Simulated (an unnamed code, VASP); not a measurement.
## Al2ZnSe4 in two plane-wave programs

One calculation is typed for both programs; each brings its own data sets. How far apart do they land? The cell is taken from a series of runs on this material, whose earlier steps may have relaxed, scaled, displaced or heated it; both programs get it as it stands.

Program: the unnamed code. Level of theory: plane waves, with VASP 6.6.1 beside it; PBEsol. Results are calculated unless marked as measured.

## Step 1: Starting point

The structure is tetragonal, space group I-4 (No. 82). Conventional cell: a = 5.503 Å, b = 5.503 Å, c = 10.900 Å, α = 90.00°, β = 90.00°, γ = 90.00°. Al has 4 Se at 2.38 Å nearest. Zn has 4 Se at 2.44 Å nearest. Nearest to Se lie 2 Al at 2.38 Å and 1 Zn at 2.44 Å. Farther neighbours and most contacts between anions are not listed.

## Step 2: unnamed code: relaxation of cell and atoms, PBEsol

The unnamed code runs on its default PAW (the set named soft_2) files.

The relaxed volume is the usual yardstick between codes: in a stiff, nearly cubic crystal its relative difference is about their pressure difference at one cell divided by the bulk modulus.

input.yaml reads:

```yaml
crystal:
  lattice:
    - [-2.7515, 2.7515, 5.45]
    - [2.7515, -2.7515, 5.45]
    - [2.7515, 2.7515, -5.45]
  atoms:
    - { symbol: Al, position: [0.75, 0.25, 0.5] }
    - { symbol: Al, position: [0.5, 0.5, 0.0] }
    - { symbol: Zn, position: [0.0, 0.0, 0.0] }
    - { symbol: Se, position: [0.38, 0.39, 0.51] }
    - { symbol: Se, position: [0.61, 0.12, 0.99] }
    - { symbol: Se, position: [0.88, 0.87, 0.49] }
    - { symbol: Se, position: [0.13, 0.62, 0.01] }
kpoints:
  mp_grid: { grid: [6, 6, 6] }
hamiltonian:
  xc: pbesol
scf:
  occupations: { method: gaussian, width: 0.02 }
output:
  forces: true
  stress: true
  eigenvalues: true
relax:
  adjacent_minimum: "off"
  f_tol: 0.005
  max_steps: 60
  cell: { stress_tol: 0.03 }
```

Run with:

```sh
$ dft run input.yaml --threads 4 --pin off --max-ram 16384MiB --backend cpu --events-out ev --progress --plain --runs-dir out
```

Numbers of over 12 decimals in the logs are rounded to 6 here.

The program printed:

```text
Engine: dft, aarch64-unknown-linux-gnu
Pseudopotentials: kind: paw
Pseudopotential: Al, paw, valence charge 3, recommended cutoff 420 eV (normal), Al.paw
Pseudopotential: Zn, paw, valence charge 12, recommended cutoff 420 eV (normal), Zn.paw
Pseudopotential: Se, paw, valence charge 16, recommended cutoff 420 eV (normal), Se.paw
Functional definition: PBEsol
  exchange = pbesol_x
  correlation = pbesol_c
Crystal: 7 atoms, lattice volume = 165.042 Å³
Basis set: ecut = 420 eV, 3219 PW (Γ), exchange–correlation on 90×90×90 points (8 copies of the dense FFT grid, shifted against one another)
Bands: 50, of which v1, the nominal top of the filled ones, is band 41 counted from 1 (40 counted from 0)
Symmetry: 4 space group operations
Space group: I-4 (ITA 82), of the structure as read, at distance tolerance 5.5e-5 Å
k-points: 36 of 216 (time reversal used)
Non-local potential: Al, projectors of the file, l = 0: 2, l = 1: 2, l = 2: 1
Non-local potential: Zn, projectors of the file, l = 0: 2, l = 1: 2, l = 2: 3, l = 3: 1
Non-local potential: Se, projectors of the file, l = 0: 2, l = 1: 2, l = 2: 3, l = 3: 1
PAW form: soft (Blöchl's): semilocal exchange-correlation on the pseudo side does not see the compensation charge
PAW frozen core: Al, regenerated for the run's functional, and the local potential with it (the file was generated under x = pbe(κ = 0.804, μ = 0.219515), c = pbe(β = 0.066725))
PAW frozen core: Zn, regenerated for the run's functional, and the local potential with it (the file was generated under x = pbe(κ = 0.804, μ = 0.219515), c = pbe(β = 0.066725))
PAW frozen core: Se, regenerated for the run's functional, and the local potential with it (the file was generated under x = pbe(κ = 0.804, μ = 0.219515), c = pbe(β = 0.066725))
PAW one-centre angular grid: Al, 110 points (default); XC on 64 Gauss nodes
PAW one-centre angular grid: Zn, 590 points (default); XC on 64 Gauss nodes
PAW one-centre angular grid: Se, 590 points (default); XC on 64 Gauss nodes
Initial density: superposition of atomic densities (neutral atoms: chi_scale 0, normalization atom), corrected by the library's trained network
Initial wavefunctions: pseudopotential atomic-orbital guess
Functional: x = pbesol(κ = 0.804, μ = 0.123457), c = pbesol(β = 0.046)
SCF iter   1: F=—  HF=-26032.344908 eV  |F-HF|=—  |Δ(HF+E_count)|=         —  Δρ=2.43e-3  dr2=1.18e-2  ethr=1.77e-3  ⟨swp⟩=7.3  Hψ=7338  notcnv=0  defer=1
preconditioner: auto → Resta (q_TF=auto, 2.428 Å⁻¹)  ε∞=4.3  [insulator: Δε(μ)=2.286 eV  Ē_g=10.241 eV  σ=0.020 eV  W_gap=1.00  n_scr=36 (ndim 8)  ℏωp=18.7 eV  f_vac=0.037  D(μ)=0.00/eV (n_scr^D=0)  ε∞_Penn≈4.3]
SCF iter   2: F=—  HF=-26032.341633 eV  |F-HF|=—  |Δ(HF+E_count)|=   3.28e-3  Δρ=1.12e-3  dr2=3.15e-3  ethr=1.44e-5  ⟨swp⟩=2.0  Hψ=2927  notcnv=0  defer=113
SCF iter   3: F=—  HF=-26032.341577 eV  |F-HF|=—  |Δ(HF+E_count)|=   5.63e-5  Δρ=8.05e-4  dr2=8.50e-4  ethr=3.85e-6  ⟨swp⟩=2.0  Hψ=2512  notcnv=0  defer=113
SCF iter   4: F=—  HF=-26032.341408 eV  |F-HF|=—  |Δ(HF+E_count)|=   1.68e-4  Δρ=2.56e-4  dr2=1.26e-4  ethr=1.04e-6  ⟨swp⟩=2.1  Hψ=2208  notcnv=0  defer=113
SCF iter   5: F=—  HF=-26032.341452 eV  |F-HF|=—  |Δ(HF+E_count)|=   4.36e-5  Δρ=7.65e-5  dr2=1.15e-5  ethr=1.54e-7  ⟨swp⟩=2.0  Hψ=2302  notcnv=0  defer=113
SCF iter   6: F=—  HF=-26032.341488 eV  |F-HF|=—  |Δ(HF+E_count)|=   3.66e-5  Δρ=1.81e-5  dr2=5.04e-7  ethr=1.41e-8  ⟨swp⟩=2.0  Hψ=2443  notcnv=0  defer=113
SCF iter   7: F=-26032.341489 eV  HF=-26032.341489 eV  |F-HF|=3.15e-8  |Δ(HF+E_count)|=   6.27e-7  Δρ=4.62e-6  dr2=3.74e-8  ethr=1.22e-10  ⟨swp⟩=9.9  Hψ=8799  notcnv=0
SCF 1 converged in 7 iterations: F = -26032.341489 eV  dr2 = 3.74e-8
  greatest PAW one-centre occupation: 1.000 electrons in one spin orbital (limit 2), on the Se atom at site 6 (counted from 0), in its partial waves of l = 2
relax step   1: F+E_penalty+E_count = -26032.34148906 eV  Δ(F+E_penalty+E_count) = +0.000e0 eV  max|allowed force component| = 3.197e-1 eV/Å  Δτ_max = 0.0000 Å  P = +1.502 GPa  Ω = 165.042 Å³  (7 SCF iters, dr2 threshold 1.00e-7 eV, accepted)
[...]
relax step   3: F+E_penalty+E_count = -26032.39603916 eV  Δ(F+E_penalty+E_count) = -1.900e-3 eV  max|allowed force component| = 1.312e-2 eV/Å  Δτ_max = 0.0113 Å  P = -0.124 GPa  Ω = 165.199 Å³  energy of the carried Pulay correction = -3.067e-5 eV  (5 SCF iters, dr2 threshold 7.00e-7 eV, accepted)
[...]
relax step   4: F+E_penalty+E_count = -26032.39635708 eV  Δ(F+E_penalty+E_count) = -3.179e-4 eV  max|allowed force component| = 6.784e-4 eV/Å  Δτ_max = 0.0032 Å  P = -0.002 GPa  Ω = 164.747 Å³  energy of the carried Pulay correction = +5.799e-5 eV  (5 SCF iters, dr2 threshold 3.98e-8 eV, accepted)
[...]
relax step   5: F+E_penalty+E_count = -26032.39629493 eV  Δ(F+E_penalty+E_count) = +6.215e-5 eV  max|allowed force component| = 6.904e-4 eV/Å  Δτ_max = 0.0000 Å  P = -0.003 GPa  Ω = 164.747 Å³  stress off target by 9.37e-3 GPa  SCF on the basis re-selected at this cell (its energy is not comparable with the rows above)  (7 SCF iters)
basis re-selected at this cell: Δ(F+E_penalty+E_count) = +6.215e-5 eV, ΔP = -0.001 GPa vs the last step (what re-selecting the basis moved, of the pressure what is left beyond the Pulay correction that the steps carried, after the strain that the cell walked since its last selection, with what the two solves' SCF thresholds leave and, on support functions, any second-order correction that the steps lacked; it is no m [...]
SCF converged after 7 iterations
Free energy (F): -26032.396295 eV
Harris-Foulkes:  -26032.396295 eV  (|F-HF|=7.28e-12)
Internal energy: -26032.396295 eV  (E = F + TS)
E sigma→0 (E₀):  -26032.396295 eV
Fermi energy:    6.998721 eV
--- Per-component energies (eV) ---
  E_band       = -1594.247670
  E_kinetic    = 653.603846
  E_local      = -12611.780570  (includes V_loc(G=0)·N_el)
  E_nonlocal   = -1736.267781
  E_hartree    = 6067.172975
  E_xc         = -628.416871
  E_vxc        = -504.065246  (∫ρ·V_xc dr)
  E_paw        = -10170.622644  (= ΣΔE_a)
  E_vpaw       = 469.918876  (= ΣTr[D̂ρ^β])
  E_aug_tail   = -0.002716  (compensation charges beyond the density's cutoff)
  E_ewald      = -7610.951970
  E_core_change = 4.869435  (= ΣΔE_core)
  E_smearing   = -0.000000  (= −TS)
  E_closure    = -0.000000  (closes the sum)
  Σ components = -26032.396295   (vs F -26032.396295, Δ=0.00e0)
--- Forces (eV/Å), atoms counted from 1 ---
  atom   1  Al    -0.00000000    -0.00000000     0.00000000
  atom   2  Al     0.00000000    -0.00000000     0.00000000
  atom   3  Zn     0.00000000    -0.00000000     0.00000000
  atom   4  Se     0.00003108     0.00069036     0.00049298
  atom   5  Se     0.00069036    -0.00003108    -0.00049298
  atom   6  Se    -0.00003108    -0.00069036     0.00049298
  atom   7  Se    -0.00069036     0.00003108    -0.00049298
  max |Σ_I F_I| component: 1.04e-17 eV/Å
--- Stress (GPa, compression-positive) ---
       -0.000155      -0.000004      -0.000000
        0.000004      -0.000155      -0.000000
       -0.000000      -0.000000      -0.009370
  P = ⅓ Tr σ = -0.0032 GPa (-0.032 kbar)
--- Band table (eV; the first three rows and the last of 36) ---
  k-point 0: bands = [... 37 lower, 4.1393, 5.8338, 5.8975, 5.8975, 8.0998, 8.5431, 9.4301, 10.9677, ... 5 higher]
  k-point 1: bands = [... 37 lower, 4.3933, 4.8585, 5.5497, 5.8736, 8.8420, 9.2667, 10.3114, 10.6176, ... 5 higher]
  k-point 2: bands = [... 37 lower, 4.6999, 4.8055, 5.3293, 5.7974, 9.4681, 9.6488, 9.8157, 10.9988, ... 5 higher]
  k-point 35: bands = [... 37 lower, 4.5890, 4.5890, 5.1743, 5.1743, 8.5005, 8.5005, 8.8439, 9.3230, ... 5 higher]
--- Relaxed structure (4 steps of the walk, 4 accepted, 1 SCFs on fresh bases) ---
  F+E_penalty+E_count = -26032.39629493 eV   max|allowed force component| = 6.904e-4 eV/Å   (the final SCF, on the basis selected at the relaxed cell)
  cell:  # Å, volume = 164.7471 Å³
    - [-2.757672, 2.757672, 5.415922]
    - [2.757672, -2.757672, 5.415922]
    - [2.757672, 2.757672, -5.415922]
  atoms:
    - { symbol: Al, position: [0.75, 0.25, 0.5] }
    - { symbol: Al, position: [0.5, 0.5, 1.4072871582844624e-19] }
    - { symbol: Zn, position: [1.40838200187181e-19, 0, 1.4072871582844513e-19] }
    - { symbol: Se, position: [0.374856, 0.399843, 0.507611] }
    - { symbol: Se, position: [0.600157, 0.107768, 0.975013] }
    - { symbol: Se, position: [0.892232, 0.867244, 0.492389] }
    - { symbol: Se, position: [0.132756, 0.625144, 0.024987] }
```

Run time: 44 s. Hardware: 4 threads of Arm Neoverse V1, shared host; peak memory 0.65 GiB.

Reading the cycles: dr2 is the Hartree energy of the density residual (eV), the measure of convergence; HF is the Harris–Foulkes estimate of the energy, which meets the free energy F at convergence.

(Continued in part 2 of 2.)

[Lines on the potential files, build, host, timing and source positions are cut from VASP's logs without a mark.]

[Logs are printed without paths, hosts, clocks, repeated set-up lines and the standing remarks that a program may print on its own settings, such as how far it seeks lower states.]

[Hosts, paths, dates, database ids (printed as entryN), source tags and the programs' standing remarks are cut or masked in the printed files.]

[VASP runs that did not converge can be left out without a line of their own.]
